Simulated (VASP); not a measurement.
# ZrIr2 (R-3m) in VASP: notebook

Runs on ZrIr2. Level: r2SCAN. Tasks: single point.

All numbers are computed with VASP 6.6.1; they aren't measurements. Logs are shortened: lines on timing, memory, paths and dates and some standing lists are left out, and cuts for length are marked.

### 1 The cell of the first run

Symmetry: R-3m, No. 166, trigonal system. The conventional cell has a = 5.065 Å, b = 5.065 Å, c = 13.021 Å, α = 90.00°, β = 90.00°, γ = 120.00°. Within 3.9 Å of Zr (site symmetry 3m) lie 12 Ir at 2.98 to 3.09 Å and 4 Zr at 3.12 to 3.24 Å. Ir (site symmetry 2/m) has 6 Ir at 2.53 to 2.62 Å and 6 Zr at 3.01 to 3.09 Å within 3.3 Å. Within 3.5 Å of Ir (site symmetry -3m) lie 6 Ir at 2.62 Å and 6 Zr at 2.98 Å.

### 2 Single point, r2SCAN (biaxial strain in the a-b plane: -3.0 %)

File POSCAR:

```
ZrIr2
1.0
    0.0000000000      3.5815344499      3.5815344499
    3.5815344499      0.0000000000      3.5815344499
    3.6996881638      3.6996881638     -0.1181537138
Zr Ir
2 4
Direct
    0.5005081851      0.5005081851      0.4984754446
    0.7494918149      0.7494918149      0.7515245554
    0.1250000000      0.1250000000      0.1250000000
    0.6250000000      0.1250000000      0.1250000000
    0.1250000000      0.1250000000      0.6250000000
    0.1250000000      0.6250000000      0.1250000000
```

File INCAR.step1:

```
ALGO = Normal
EDIFF = 1E-4
ENCUT = 520
GGA = PE
ISMEAR = 0
LASPH = True
LCHARG = False
LREAL = False
LWAVE = True
NBANDS = 39
NELM = 60
PREC = Accurate
SIGMA = 0.1
```

File INCAR.step2:

```
ALGO = Normal
EDIFF = 1E-6
ENCUT = 520
ISIF = 2
ISMEAR = 0
ISTART = 1
LASPH = True
LCHARG = False
LMIXTAU = True
LREAL = False
LWAVE = False
METAGGA = R2SCAN
NBANDS = 39
NELM = 60
PREC = Accurate
SIGMA = 0.1
```

File KPOINTS:

```
k-points
0
Gamma
  8 8 8
```

Potentials or basis: VASP PAW PBE potentials, release 64 (Zr_sv, Ir).

The run is started by

```console
$ cat potpaw_PBE.64/Zr_sv/POTCAR potpaw_PBE.64/Ir/POTCAR > POTCAR
$ cp INCAR.step1 INCAR
$ mpirun -np 1 vasp_std > vasp.out
$ cp INCAR.step2 INCAR
$ mpirun -np 1 vasp_std > vasp.out
```

OUTCAR:

```text
EDIFF = 1E-6
   ENCUT = 520
   ISIF = 2
   ISMEAR = 0
   ISTART = 1
   LASPH = True
   LREAL = False
   METAGGA = R2SCAN
   NELM = 60
   PREC = Accurate

 ion  position               nearest neighbor table
   1  0.501  0.501  0.498-   5 2.98   5 2.98   5 2.98   4 3.01   6 3.01   3 3.01   3 3.01   6 3.01
                             4 3.01   3 3.09   6 3.09   4 3.09   2 3.12   2 3.12   2 3.12   2 3.24
   2  0.749  0.749  0.752-   5 2.98   5 2.98   5 2.98   4 3.01   6 3.01   3 3.01   3 3.01   4 3.01
                             6 3.01   3 3.09   4 3.09   6 3.09   1 3.12   1 3.12   1 3.12   1 3.24
   3  0.125  0.125  0.125-   4 2.53   6 2.53   6 2.53   4 2.53   5 2.62   5 2.62   1 3.01   2 3.01
                             1 3.01   2 3.01   1 3.09   2 3.09
   4  0.625  0.125  0.125-   3 2.53   6 2.53   3 2.53   6 2.53   5 2.62   5 2.62   1 3.01   2 3.01
                             2 3.01   1 3.01   2 3.09   1 3.09
   5  0.125  0.125  0.625-   4 2.62   6 2.62   6 2.62   4 2.62   3 2.62   3 2.62   1 2.98   2 2.98
                             1 2.98   2 2.98   1 2.98   2 2.98
   6  0.125  0.625  0.125-   3 2.53   3 2.53   4 2.53   4 2.53   5 2.62   5 2.62   1 3.01   2 3.01
                             1 3.01   2 3.01   2 3.09   1 3.09

  LATTYP: Found a trigonal (rhomboedric) cell.
 ALAT       =     5.2334830962
 COS(alpha) =     0.5316650009

  Lattice vectors:

 A1 = (   3.6996881638,   0.1181537139,  -3.6996881637)
 A2 = (   0.1181537139,   3.6996881638,  -3.6996881637)
 A3 = (   3.6996881638,   3.6996881638,  -0.1181537138)

Analysis of symmetry for initial positions (statically):
=====================================================================
 Subroutine PRICEL returns:
 Original cell was already a primitive cell.

 Routine SETGRP: Setting up the symmetry group for a
 trigonal (rhombohedral) supercell.

 Subroutine GETGRP returns: Found 12 space group operations
 (whereof  6 operations were pure point group operations)
 out of a pool of 12 trial point group operations.

The static configuration has the point symmetry C_3v.
 The point group associated with its full space group is D_3d.

Analysis of symmetry for dynamics (positions and initial velocities):
=====================================================================
 Subroutine PRICEL returns:
 Original cell was already a primitive cell.

 Routine SETGRP: Setting up the symmetry group for a
 trigonal (rhombohedral) supercell.

 Subroutine GETGRP returns: Found 12 space group operations
 (whereof  6 operations were pure point group operations)
 out of a pool of 12 trial point group operations.

The dynamic configuration has the point symmetry C_3v.
 The point group associated with its full space group is D_3d.

 Subroutine INISYM returns: Found 12 space group operations
 (whereof  6 operations are pure point group operations),
 and found     1 'primitive' translations

----------------------------------------------------------------------------------------

                                     Primitive cell

  volume of cell :      96.4303

  direct lattice vectors                    reciprocal lattice vectors
     0.000000000  3.581534450  3.581534450    -0.137410783  0.141799152  0.137410783
     3.581534450  0.000000000  3.581534450     0.141799152 -0.137410783  0.137410783
     3.699688164  3.699688164 -0.118153714     0.133022415  0.133022415 -0.133022415

  length of vectors
     5.065054593  5.065054593  5.233483096     0.240562769  0.240562769  0.230401581

  position of ions in fractional coordinates (direct lattice)
     0.500508185  0.500508185  0.498475445
     0.749491815  0.749491815  0.751524555
     0.125000000  0.125000000  0.125000000
     0.625000000  0.125000000  0.125000000
     0.125000000  0.125000000  0.625000000
     0.125000000  0.625000000  0.125000000

  ion indices of the primitive-cell ions
   primitive index   ion index
                 1           1
                 2           2
                 3           3
                 4           4
                 5           5
                 6           6

----------------------------------------------------------------------------------------

 KPOINTS: k-points

Automatic generation of k-mesh.
 Grid dimensions read from file:
 generate k-points for:    8    8    8

 Generating k-lattice:

  Cartesian coordinates                     Fractional coordinates (reciprocal lattice)
    -0.017176348  0.017724894  0.017176348     0.125000000  0.000000000  0.000000000
     0.017724894 -0.017176348  0.017176348     0.000000000  0.125000000  0.000000000
     0.016627802  0.016627802 -0.016627802     0.000000000  0.000000000  0.125000000

  Length of vectors
     0.030070346  0.030070346  0.028800198

  Shift w.r.t. Gamma in fractional coordinates (k-lattice)
     0.000000000  0.000000000  0.000000000

 Subroutine IBZKPT returns following result:
 ===========================================

 Found     65 irreducible k-points:

 Following reciprocal coordinates:
            Coordinates               Weight
  0.000000  0.000000  0.000000      1.000000
  0.125000  0.000000  0.000000      6.000000
  0.250000  0.000000  0.000000      6.000000
  0.375000  0.000000 -0.000000      6.000000
  0.500000  0.000000  0.000000      3.000000
  0.125000  0.125000 -0.000000      6.000000
[... 16 lines left out ...]
  0.250000  0.000000  0.125000      6.000000
  0.375000  0.000000  0.125000      6.000000
 [... further k-points ...]
   k-points           NKPTS =     65   k-points in BZ     NKDIM =     65   number of bands    NBANDS=     39
   number of dos      NEDOS =    301   number of ions     NIONS =      6
   total plane-waves  NPLWV =  64000
   dimension x,y,z NGX =    40 NGY =   40 NGZ =   40
   dimension x,y,z NGXF=    80 NGYF=   80 NGZF=   80
   ions per type =               2   4
   NGX,Y,Z   is equivalent  to a cutoff of  13.13, 13.13, 12.71 a.u.
   NGXF,Y,Z  is equivalent  to a cutoff of  26.26, 26.26, 25.41 a.u.
 SYSTEM =  unknown system
   PREC   = accura    normal or accurate (medium, high low for compatibility)
   ISTART =      1    job   : 0-new  1-cont  2-samecut
   ICHARG =      0    charge: 1-file 2-atom 10-const
   ISPIN  =      1    spin polarized calculation?
   LNONCOLLINEAR =      F non collinear calculations
   LSORBIT =      F    spin-orbit coupling
   LASPH  =      T    aspherical Exc in radial PAW
   ENCUT  =  520.0 eV  38.22 Ry    6.18 a.u.   9.42  9.42  9.73*2*pi/ulx,y,z
   NELM   =     60;   NELMIN=  2; NELMDL=  0     # of ELM steps
   EDIFF  = 0.1E-05   stopping-criterion for ELM
   LREAL  =      F    real-space projection
   EDIFFG = 0.1E-04   stopping-criterion for IOM
   NSW    =      0    number of steps for IOM
   IBRION =     -1    ionic relax: 0-MD 1-quasi-New 2-CG
   NFREE  =      0    steps in history (QN), initial steepest desc. (CG)
   ISIF   =      2    stress and relaxation
   ISYM   =      2    0-nonsym 1-usesym 2-fastsym
   POTIM  = 0.5000    time-step for ionic-motion
   TEBEG  =    0.0;   TEEND  =   0.0 temperature during run
   PSTRESS=    0.0 pullay stress
   NELECT =      60.0000    total number of electrons
   NUPDOWN=      -1.0000    fix difference up-down
   EMIN   =  10.00;   EMAX   =-10.00  energy-range for DOS
   EFERMI =   0.00;   METHOD = LEGACY
   ISMEAR =     0;   SIGMA  =   0.10  broadening in eV -4-tet -1-fermi 0-gaus
   EFERMI_NEDOS =   21; number of points for ismear=-14 and -15
   IALGO  =     38    algorithm
   IMIX   =      4    mixing-type and parameters
     AMIX     =   0.40;   BMIX     =  1.00
     AMIX_MAG =   1.60;   BMIX_MAG =  1.00
  volume/ion in A,a.u.               =      16.07       108.46
  Fermi-wavevector in a.u.,A,eV,Ry     =   1.397615  2.641109 26.576622  1.953327
  Thomas-Fermi vector in A             =   2.520854
   LORBIT       =      0    0 simple, 1 ext, 2 COOP (PROOUT), +10 PAW based schemes
   METAGGA = R2SCAN    functional components
   LHFCALC =     F    Hartree Fock is set to
   AEXX    =    0.0000 exact exchange contribution
   IVDW    =     0    specifies the selected vdW correction
   LEPSILON=     F    determine dielectric tensor
   LRPA    =     F    only Hartree local field effects (RPA)
 non-spin polarized calculation
 Gauss-broadening in eV      SIGMA  =   0.10
  energy-cutoff  :      520.00
  volume of cell :       96.43
 maximum number of plane-waves:      2620
 NGX is ok and might be reduce to    40
   NGX = 19   NGY = 19   NGZ = 19

 number of electron      60.0000000 magnetization

 Free energy of the ion-electron system (eV)
  ---------------------------------------------------
  ext. energy  EPLUGINS =         0.00000000
  ---------------------------------------------------
  free energy    TOTEN  =      -259.17958852 eV

  energy without entropy =     -259.14850015  energy(sigma->0) =     -259.16404433

 E-fermi :  10.6055     XC(G=0): -14.2338

 val. band max:       10.5927252264   @ k =  -0.2500   0.0000   0.1250
 cond. band min:      10.6073107958   @ k =  -0.1250   0.3750   0.1250
 fundamental gap:      0.0145855694
 Fermi energy:        10.6054577813

 k-point     1 :       0.0000    0.0000    0.0000
  band No.  band energies     occupation
      1     -40.4716      2.00000
      2     -40.3515      2.00000
      3     -17.9539      2.00000
      4     -17.9539      2.00000
      5     -17.9134      2.00000
      6     -17.6469      2.00000
[... 31 lines left out ...]
     38      13.5087      0.00000
     39      14.8838      0.00000

 k-point     2 :       0.1250    0.0000    0.0000
  band No.  band energies     occupation
      1     -40.4678      2.00000
      2     -40.3552      2.00000
      3     -17.9581      2.00000
      4     -17.9510      2.00000
      5     -17.9173      2.00000
      6     -17.6425      2.00000
[... 913 lines left out ...]
     38      13.9012      0.00000
     39      14.3513      0.00000

 k-point    24 :       0.3750    0.0000    0.1250
  band No.  band energies     occupation
      1     -40.4453      2.00000
      2     -40.3772      2.00000
      3     -17.9816      2.00000
      4     -17.9706      2.00000
      5     -17.9100      2.00000
      6     -17.6503      2.00000
[... 31 lines left out ...]
     38      14.0373      0.00000
     39      14.3358      0.00000

 [... further k-points ...]

------------------------ aborting loop because EDIFF is reached ----------------------------------------

  FORCE on cell =-STRESS in cart. coord.  units (eV):
  Direction    XX          YY          ZZ          XY          YZ          ZX
  --------------------------------------------------------------------------------------
  -------------------------------------------------------------------------------------
  Total        8.7769881      8.7769881      8.7769881     -3.5536968      3.5536968      3.5536968
  in kB      145.8285815    145.8285815    145.8285815    -59.0442379     59.0442379     59.0442379
  external PRESSURE =     145.8285815 kB  Pullay stress =       0.0000000 kB

 VOLUME and BASIS-vectors are now :
 -----------------------------------------------------------------------------
  energy-cutoff  :      520.00
  volume of cell :       96.43
      direct lattice vectors                 reciprocal lattice vectors
     0.000000000  3.581534450  3.581534450    -0.137410783  0.141799152  0.137410783
     3.581534450  0.000000000  3.581534450     0.141799152 -0.137410783  0.137410783
     3.699688164  3.699688164 -0.118153714     0.133022415  0.133022415 -0.133022415

 POSITION                                       TOTAL-FORCE (eV/Angst)
 -----------------------------------------------------------------------------------
      3.63679      3.63679      3.52628        -0.025047     -0.025047      0.025047
      5.46474      5.46474      5.27987         0.025047      0.025047     -0.025047
      0.91015      0.91015      0.88061        -0.000000     -0.000000     -0.000000
      0.91015      2.70092      2.67138        -0.000000     -0.000000     -0.000000
      2.76000      2.76000      0.82154        -0.000000     -0.000000     -0.000000
      2.70092      0.91015      2.67138         0.000000     -0.000000     -0.000000
 -----------------------------------------------------------------------------------
    total drift:                                0.000000      0.000000      0.000000

  FREE ENERGIE OF THE ION-ELECTRON SYSTEM (eV)
  ---------------------------------------------------
  free  energy   TOTEN  =      -259.1795885167 eV

  energy  without entropy=     -259.1485001500  energy(sigma->0) =     -259.16404433
```

Run time: 9.6 min. Hardware: 1 thread of Intel Xeon 6975P-C (Granite Rapids), shared host; peak memory 0.39 GiB.

Results:

| Quantity | Value |
| --- | --- |
| Free energy | -259.1796 eV |
| Pressure | 14.6 GPa |
| Largest force | 0.043 eV/Å |
| Band gap on the k mesh | zero (bands 30 and 31 overlap by 1.22 eV) |

Forces on the atoms (eV/Å):
```
Zr  -0.025 -0.025  0.025
Zr   0.025  0.025 -0.025
Ir   0.000  0.000  0.000
Ir   0.000  0.000  0.000
Ir   0.000  0.000  0.000
Ir   0.000  0.000  0.000
```

Levels at points of the mesh, in eV from the Fermi level:
| k point | band 27 | band 28 | band 29 | band 30 | band 31 | band 32 | band 33 | band 34 |
| --- | --- | --- | --- | --- | --- | --- | --- | --- |
| (0.00, 0.00, 0.00) | -0.93 | -0.87 | -0.87 | -0.87 | -0.87 | 1.14 | 1.71 | 1.71 |
| (0.50, 0.00, 0.00) | -1.10 | -0.82 | -0.53 | -0.05 | -0.05 | 0.38 | 0.55 | 0.65 |
| (0.50, 0.50, 0.00) | -1.24 | -1.18 | -0.91 | -0.74 | -0.33 | -0.03 | 1.42 | 1.60 |
| (0.00, 0.00, 0.50) | -1.06 | -0.39 | -0.39 | 0.05 | 0.05 | 0.63 | 0.63 | 0.66 |

Caveat: the cell differs from its parent crystal (biaxial strain in the a-b plane: -3.0 %); the cell stands under pressure; the PAW data sets were made with another functional, which shifts forces and pressure a little; spin-orbit coupling is left out, which moves the levels of the heavy elements.

### 3 Single point, r2SCAN (biaxial strain in the a-b plane: -3.0 %, then relaxed in part)

File POSCAR:

```
ZrIr2
1.0
    0.0000000000      3.5815344499      3.5815344499
    3.5815344499      0.0000000000      3.5815344499
    3.7082543548      3.7082543548     -0.1267199048
Zr Ir
2 4
Direct
    0.5010344110      0.5010344110      0.4968967670
    0.7489655890      0.7489655890      0.7531032330
    0.1250000000      0.1250000000      0.1250000000
    0.6250000000      0.1250000000      0.1250000000
    0.1250000000      0.1250000000      0.6250000000
    0.1250000000      0.6250000000      0.1250000000
```

File INCAR.step1:

```
  PREC = Accurate
  ENCUT = 520
  ISMEAR = 0
  SIGMA = 0.1
  LREAL = F
  LASPH = T
  NELM = 100
  NBANDS = 39
  GGA = PE
  ALGO = Normal
  EDIFF = 1E-4
  LWAVE = T
  LCHARG = F
```

File INCAR.step2:

```
  PREC = Accurate
  ENCUT = 520
  EDIFF = 1E-6
  ISMEAR = 0
  SIGMA = 0.1
  LREAL = F
  LASPH = T
  NELM = 100
  ALGO = Normal
  ISIF = 2
  LWAVE = F
  LCHARG = F
  METAGGA = R2SCAN
  LMIXTAU = T
  NBANDS = 39
  ISTART = 1
```

File KPOINTS:

```
regular mesh
0
Gamma
  8 8 8
```

Potentials or basis: VASP PAW PBE potentials, release 64 (Zr_sv, Ir).

The run is started by

```console
$ cat potpaw_PBE.64/Zr_sv/POTCAR potpaw_PBE.64/Ir/POTCAR > POTCAR
$ cp INCAR.step1 INCAR
$ mpirun -np 1 vasp_std > vasp.out
$ cp INCAR.step2 INCAR
$ mpirun -np 1 vasp_std > vasp.out
```

Run time: 9.8 min. Hardware: 1 thread of Intel Xeon 6975P-C (Granite Rapids), shared host; peak memory 0.39 GiB.

The run converged. Its results:

```yaml
Free_energy: -259.1840 eV
Pressure: 13.6 GPa
Band_gap_on_the_k_mesh: zero (bands 30 and 31 overlap by 1.19 eV)
```

Stress tensor (GPa, compression positive):
```
13.61 -6.21  6.21
-6.21 13.61  6.21
 6.21  6.21 13.61
```

Levels at points of the mesh, in eV from the Fermi level:
```
           k point  band 27  band 28  band 29  band 30  band 31  band 32  band 33  band 34
(0.00, 0.00, 0.00)    -0.92    -0.85    -0.85    -0.85    -0.85     1.14     1.71     1.71
(0.50, 0.00, 0.00)    -1.09    -0.83    -0.52    -0.05    -0.03     0.36     0.57     0.64
(0.50, 0.50, 0.00)    -1.24    -1.19    -0.90    -0.72    -0.33    -0.03     1.42     1.59
(0.00, 0.00, 0.50)    -1.05    -0.38    -0.38     0.03     0.03     0.64     0.64     0.68
```

Caveat: the cell differs from its parent crystal (biaxial strain in the a-b plane: -3.0 %, then relaxed in part); the cell stands under pressure; the PAW data sets were made with another functional, which shifts forces and pressure a little; spin-orbit coupling is left out, which moves the levels of the heavy elements.
